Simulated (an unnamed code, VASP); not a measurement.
# Cross-check of Cs2PdF6 (Fm-3m) between VASP and the unnamed code, part 2 of 2

Aim: how closely do two programs agree when they are given the same cell, functional and k mesh? The cell is taken from a series of runs on this material, whose earlier steps may have relaxed, scaled, displaced or heated it; both programs get it as it stands.

VASP 6.6.1 and the unnamed code.

So far: Starting point; VASP: relaxation of cell and atoms, PBEsol.

## 3. The unnamed code: relaxation of cell and atoms, PBEsol

Level of this step: the unnamed code beside VASP: Kohn-Sham DFT, plane waves, PBEsol (unnamed code).

The unnamed code runs on its default PAW (the set named soft_2) files.

The same cell, functional, mesh and smearing now go to the unnamed code.

input.yaml reads:

```yaml
crystal:
  lattice:
    - [0.0, 4.4763856, 4.4763856]
    - [4.4763856, 0.0, 4.4763856]
    - [4.4763856, 4.4763856, 0.0]
  atoms:
    - { symbol: Cs, position: [0.25, 0.25, 0.25] }
    - { symbol: Cs, position: [0.75, 0.75, 0.75] }
    - { symbol: Pd, position: [0.0, 0.0, 0.0] }
    - { symbol: F, position: [0.21500381, 0.78499619, 0.21500381] }
    - { symbol: F, position: [0.21500381, 0.78499619, 0.78499619] }
    - { symbol: F, position: [0.78499619, 0.21500381, 0.21500381] }
    - { symbol: F, position: [0.78499619, 0.78499619, 0.21500381] }
    - { symbol: F, position: [0.21500381, 0.21500381, 0.78499619] }
    - { symbol: F, position: [0.78499619, 0.21500381, 0.78499619] }
basis:
  ecutwfc: 420
  xc_grid: 2
hamiltonian:
  xc: pbesol
kpoints:
  mp_grid: { grid: [5, 5, 5] }
scf:
  occupations: { method: fermi_dirac, width: 0.01 }
  max_iter: 150
output:
  forces: true
  stress: true
relax:
  f_tol: 0.01
  max_steps: 60
  cell: {}
checkpoint:
  write: "../pbesol.run"
  compress: false
  write_wavefunctions: false
  write_every: 100000
```

The run is started by

```console
$ dft run input.yaml --threads 1 --pin off --max-ram 2355MiB --backend cpu --events-out ev --progress --plain --runs-dir out
```

Numbers of over 12 decimals in the logs are rounded to 6 here.

Output:

```text
Engine: dft, x86_64-unknown-linux-gnu
Pseudopotentials: kind: paw
Pseudopotential: Cs, paw, valence charge 9, recommended cutoff 420 eV (normal), Cs.paw
Pseudopotential: Pd, paw, valence charge 18, recommended cutoff 420 eV (normal), Pd.paw
Pseudopotential: F, paw, valence charge 7, recommended cutoff 420 eV (normal), F.paw
Functional definition: PBEsol
  exchange = pbesol_x
  correlation = pbesol_c
Crystal: 9 atoms, lattice volume = 179.396 Å³
Basis set: ecut = 420 eV, 3479 PW (Γ), exchange–correlation on 90×90×90 points (8 copies of the dense FFT grid, shifted against one another)
Bands: 48, of which v1, the nominal top of the filled ones, is band 39 counted from 1 (38 counted from 0)
Symmetry: 48 space group operations
Space group: Fm-3m (ITA 225), of the structure as read, at distance tolerance 5.6e-5 Å
k-points: 10 of 125
Non-local potential: Cs, projectors of the file, l = 0: 3, l = 1: 2, l = 2: 2, l = 3: 2
Non-local potential: Pd, projectors of the file, l = 0: 2, l = 1: 2, l = 2: 2, l = 3: 1
Non-local potential: F, projectors of the file, l = 0: 2, l = 1: 2, l = 2: 1
PAW form: soft (Blöchl's): semilocal exchange-correlation on the pseudo side does not see the compensation charge
PAW frozen core: Cs, regenerated for the run's functional, and the local potential with it (the file was generated under x = pbe(κ = 0.804, μ = 0.219515), c = pbe(β = 0.066725))
PAW frozen core: Pd, regenerated for the run's functional, and the local potential with it (the file was generated under x = pbe(κ = 0.804, μ = 0.219515), c = pbe(β = 0.066725))
PAW frozen core: F, regenerated for the run's functional, and the local potential with it (the file was generated under x = pbe(κ = 0.804, μ = 0.219515), c = pbe(β = 0.066725))
PAW one-centre angular grid: Cs, 194 points (default); XC on 64 Gauss nodes
PAW one-centre angular grid: Pd, 590 points (default); XC on 64 Gauss nodes
PAW one-centre angular grid: F, 110 points (default); XC on 64 Gauss nodes
Initial density: superposition of atomic densities (neutral atoms: chi_scale 0, normalization atom), corrected by the library's trained network
Initial wavefunctions: pseudopotential atomic-orbital guess
Functional: x = pbesol(κ = 0.804, μ = 0.123457), c = pbesol(β = 0.046)
SCF iter   1: F=—  HF=-22883.606479 eV  |F-HF|=—  |Δ(HF+E_count)|=         —  Δρ=1.06e-2  dr2=1.27e-1  ethr=1.77e-3  ⟨swp⟩=8.1  Hψ=2109  notcnv=0
preconditioner: auto → Resta (q_TF=auto, 2.375 Å⁻¹)  ε∞=3.6  [insulator: Δε(μ)=2.297 eV  Ē_g=14.360 eV  σ=0.010 eV  W_gap=1.00  n_scr=50 (ndim 8)  ℏωp=23.2 eV  f_vac=0.172  D(μ)=0.00/eV (n_scr^D=0)  ε∞_Penn≈3.6]
SCF iter   2: F=—  HF=-22883.575939 eV  |F-HF|=—  |Δ(HF+E_count)|=   3.05e-2  Δρ=3.74e-3  dr2=1.99e-2  ethr=1.63e-4  ⟨swp⟩=2.0  Hψ=972  notcnv=0  defer=18
SCF iter   3: F=—  HF=-22883.572885 eV  |F-HF|=—  |Δ(HF+E_count)|=   3.05e-3  Δρ=1.15e-3  dr2=2.18e-3  ethr=2.55e-5  ⟨swp⟩=2.0  Hψ=719  notcnv=0  defer=19
SCF iter   4: F=—  HF=-22883.572775 eV  |F-HF|=—  |Δ(HF+E_count)|=   1.10e-4  Δρ=4.90e-4  dr2=3.54e-4  ethr=2.79e-6  ⟨swp⟩=2.1  Hψ=703  notcnv=0  defer=19
SCF iter   5: F=—  HF=-22883.572856 eV  |F-HF|=—  |Δ(HF+E_count)|=   8.07e-5  Δρ=7.14e-5  dr2=1.56e-5  ethr=4.54e-7  ⟨swp⟩=2.1  Hψ=733  notcnv=0  defer=19
SCF iter   6: F=—  HF=-22883.572981 eV  |F-HF|=—  |Δ(HF+E_count)|=   1.25e-4  Δρ=1.83e-5  dr2=7.04e-7  ethr=2.00e-8  ⟨swp⟩=2.0  Hψ=704  notcnv=0  defer=19
SCF iter   7: F=-22883.572981 eV  HF=-22883.572981 eV  |F-HF|=5.54e-8  |Δ(HF+E_count)|=   3.54e-7  Δρ=4.34e-6  dr2=7.82e-8  ethr=1.28e-10  ⟨swp⟩=4.0  Hψ=1644  notcnv=0
SCF 1 converged in 7 iterations: F = -22883.572981 eV  dr2 = 7.82e-8
  greatest PAW one-centre occupation: 0.998 electrons in one spin orbital (limit 2), on the Pd atom at site 2 (counted from 0), in its partial waves of l = 0
relax step   1: F+E_penalty+E_count = -22883.57298147 eV  Δ(F+E_penalty+E_count) = +0.000e0 eV  max|allowed force component| = 1.312e-1 eV/Å  Δτ_max = 0.0000 Å  P = -0.311 GPa  Ω = 179.396 Å³  (7 SCF iters, dr2 threshold 1.00e-7 eV, accepted)
[...]
relax step   2: F+E_penalty+E_count = -22883.57139005 eV  Δ(F+E_penalty+E_count) = +1.591e-3 eV  max|allowed force component| = 3.477e-2 eV/Å  Δτ_max = 0.0098 Å  P = -0.174 GPa  Ω = 180.864 Å³  energy of the carried Pulay correction = -4.251e-3 eV  (6 SCF iters, dr2 threshold 9.00e-7 eV, accepted)
[...]
relax step   3: F+E_penalty+E_count = -22883.57305704 eV  Δ(F+E_penalty+E_count) = -1.667e-3 eV  max|allowed force component| = 8.329e-4 eV/Å  Δτ_max = 0.0001 Å  P = +0.002 GPa  Ω = 180.379 Å³  energy of the carried Pulay correction = -2.850e-3 eV  (6 SCF iters, dr2 threshold 7.56e-8 eV, accepted)
[...]
relax step   4: F+E_penalty+E_count = -22883.57530874 eV  Δ(F+E_penalty+E_count) = -2.252e-3 eV  max|allowed force component| = 8.809e-4 eV/Å  Δτ_max = 0.0000 Å  P = +0.033 GPa  Ω = 180.379 Å³  stress off target by 3.31e-2 GPa  SCF on the basis re-selected at this cell (its energy is not comparable with the rows above)  (6 SCF iters)
basis re-selected at this cell: Δ(F+E_penalty+E_count) = -2.252e-3 eV, ΔP = +0.031 GPa vs the last step (what re-selecting the basis moved, of the pressure what is left beyond the Pulay correction that the steps carried, after the strain that the cell walked since its last selection, with what the two solves' SCF thresholds leave and, on support functions, any second-order correction that the steps lacked; it is no m [...]
SCF converged after 6 iterations
Free energy (F): -22883.575309 eV
Harris-Foulkes:  -22883.575309 eV  (|F-HF|=6.18e-11)
Internal energy: -22883.575309 eV  (E = F + TS)
E sigma→0 (E₀):  -22883.575309 eV
Fermi energy:    3.655641 eV
--- Per-component energies (eV) ---
  E_band       = -771.577619
  E_kinetic    = 2023.283483
  E_local      = -9432.855385  (includes V_loc(G=0)·N_el)
  E_nonlocal   = 722.536845
  E_hartree    = 3871.688841
  E_xc         = -983.020901
  E_vxc        = -1069.302091  (∫ρ·V_xc dr)
  E_paw        = -14807.779141  (= ΣΔE_a)
  E_vpaw       = -758.630305  (= ΣTr[D̂ρ^β])
  E_aug_tail   = 0.012218  (compensation charges beyond the density's cutoff)
  E_ewald      = -4278.286768
  E_core_change = 0.845500  (= ΣΔE_core)
  E_smearing   = -0.000000  (= −TS)
  E_closure    = 0.000000  (closes the sum)
  Σ components = -22883.575309   (vs F -22883.575309, Δ=0.00e0)
--- Forces (eV/Å), atoms counted from 1 ---
  atom   1  Cs    -0.00000000     0.00000000     0.00000000
  atom   2  Cs     0.00000000    -0.00000000    -0.00000000
  atom   3  Pd     0.00000000    -0.00000000    -0.00000000
  atom   4  F     -0.00000000     0.00088088    -0.00000000
  atom   5  F     -0.00088088    -0.00000000    -0.00000000
  atom   6  F      0.00088088     0.00000000     0.00000000
  atom   7  F      0.00000000    -0.00000000    -0.00088088
  atom   8  F     -0.00000000     0.00000000     0.00088088
  atom   9  F      0.00000000    -0.00088088     0.00000000
  max |Σ_I F_I| component: 1.63e-18 eV/Å
--- Stress (GPa, compression-positive) ---
        0.033093      -0.000000      -0.000000
       -0.000000       0.033093      -0.000000
       -0.000000      -0.000000       0.033093
  P = ⅓ Tr σ = 0.0331 GPa (0.331 kbar)
--- Relaxed structure (3 steps of the walk, 3 accepted, 1 SCFs on fresh bases) ---
  F+E_penalty+E_count = -22883.57530874 eV   max|allowed force component| = 8.809e-4 eV/Å   (the final SCF, on the basis selected at the relaxed cell)
  cell:  # Å, volume = 180.3789 Å³
    - [0, 4.484547, 4.484547]
    - [4.484547, 0, 4.484547]
    - [4.484547, 4.484547, 0]
  atoms:
    - { symbol: Cs, position: [0.25, 0.25, 0.25] }
    - { symbol: Cs, position: [0.750000, 0.750000, 0.750000] }
    - { symbol: Pd, position: [0, 0, 0] }
    - { symbol: F, position: [0.213905, 0.786095, 0.213905] }
    - { symbol: F, position: [0.213905, 0.786095, 0.786095] }
    - { symbol: F, position: [0.786095, 0.213905, 0.213905] }
    - { symbol: F, position: [0.786095, 0.786095, 0.213905] }
    - { symbol: F, position: [0.213905, 0.213905, 0.786095] }
    - { symbol: F, position: [0.786095, 0.213905, 0.786095] }
```

Elapsed: 18 s, on 1 thread of Intel Xeon Platinum 8488C (Sapphire Rapids), shared host.

## 4. Side by side

Known differences besides the potentials themselves: the data sets hold 78 valence electrons in the unnamed code (on its default PAW (the set named soft_2) files) and 70 in VASP; the cutoff is 420 eV in the unnamed code and 600 eV in VASP; the unnamed code makes its cores anew for this functional, VASP keeps those of its PBE data sets; the unnamed code adds a Pulay correction to the stress that steers its cell, VASP none. Total energies have different zeros and are not compared.

The two programs side by side:

| quantity | unnamed code | VASP | difference |
| --- | --- | --- | --- |
| volume (Å³) | 180.38 | 178.76 | +0.90 % |
| edge a after relaxation, in the typed setting (Å) | 6.342 | 6.323 | +0.30 % |

## 5. What came out

| Item | Value |
| --- | --- |
| difference in volume (relaxation of cell and atoms, PBEsol) | 0.90 % |

**Reading.** The difference in volume is 0.90 % (relaxation of cell and atoms, PBEsol), within the 1.2 % picked in this series as the mark of a large difference, as far as the stopping tolerances let one tell. The data sets hold unlike numbers of valence electrons (78 in the unnamed code and 70 in VASP), so part of the differences may come from the potentials. How closely two codes agree says nothing of how well the functional describes the real material.

[Lines on the potential files, build, host, timing and source positions are cut from VASP's logs without a mark.]

[Logs are printed without paths, hosts, clocks, repeated set-up lines and the standing remarks that a program may print on its own settings, such as how far it seeks lower states.]

[Hosts, paths, dates, database ids (printed as entryN), source tags and the programs' standing remarks are cut or masked in the printed files.]

[VASP runs that did not converge can be left out without a line of their own.]
